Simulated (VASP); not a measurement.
Wanted: the native input for a VASP 6.6.1 run.

```
Task                   : single point
Functional             : PBEsol
Potentials or basis    : VASP PAW PBE potentials, release 64 (Fe, B)
Cutoff                 : 600 eV
k mesh                 : 4 × 4 × 4
Occupations            : gaussian, width 0.1 eV
Spin                   : collinear spin
Starting moments       : [2.11, 2.11, 2.11, 2.11, -0.13, -0.13] μB
Dipole correction      : no
Further INCAR settings : ALGO = Normal; EDIFF = 1e-06; NBANDS = 32
```

The structure of Fe2B lies in POSCAR:

```
Fe2B
1.0
   -2.5495000000      2.5495000000      2.1200000000
    2.5495000000     -2.5495000000      2.1200000000
    2.5495000000      2.5495000000     -2.1200000000
Fe B
4 2
Direct
    0.1670000000      0.6670000000      0.8340000000
    0.3330000000      0.1670000000      0.5000000000
    0.8330000000      0.3330000000      0.1660000000
    0.6670000000      0.8330000000      0.5000000000
    0.7500000000      0.7500000000      0.0000000000
    0.2500000000      0.2500000000      0.0000000000
```

The input as run:

INCAR

```
SYSTEM = Fe2B
PREC = Accurate
ENCUT = 600
EDIFF = 1E-6
ISMEAR = 0
SIGMA = 0.1
LREAL = .False.
LASPH = .True.
NELM = 200
ALGO = Normal
ISIF = 2
LWAVE = .False.
LCHARG = .False.
ISPIN = 2
MAGMOM = 2.11 2.11 2.11 2.11 -0.13 -0.13
LORBIT = 11
LMAXMIX = 4
GGA = PS
NBANDS = 32
GGA_COMPAT = .False.
```

KPOINTS

```
Automatic mesh
0
Gamma
  4 4 4
  0 0 0
```

Potentials or basis: VASP PAW PBE potentials, release 64 (Fe, B).

The run is started by

```sh
$ cat potpaw_PBE.64/Fe/POTCAR potpaw_PBE.64/B/POTCAR > POTCAR
$ mpirun -np 1 vasp_std > vasp.out
```

It gave:

```json
{
  "Pressure": "-14.1 GPa",
  "Largest force": "0.050 eV/Å",
  "Net moment": "7.43 μB per cell",
  "Site moments": "Fe +1.92; B -0.12 μB",
  "Valence electrons inside the program's atomic spheres": "Fe 7.45; B 1.79"
}
```

Caveat: the k points lie up to 0.48 Å⁻¹ apart; the PAW data sets were made with another functional, which shifts forces and pressure a little.

It took 95 s on 1 thread of Oxide Virtual Turin-like Processor, on a shared host, peak memory 0.22 GiB.
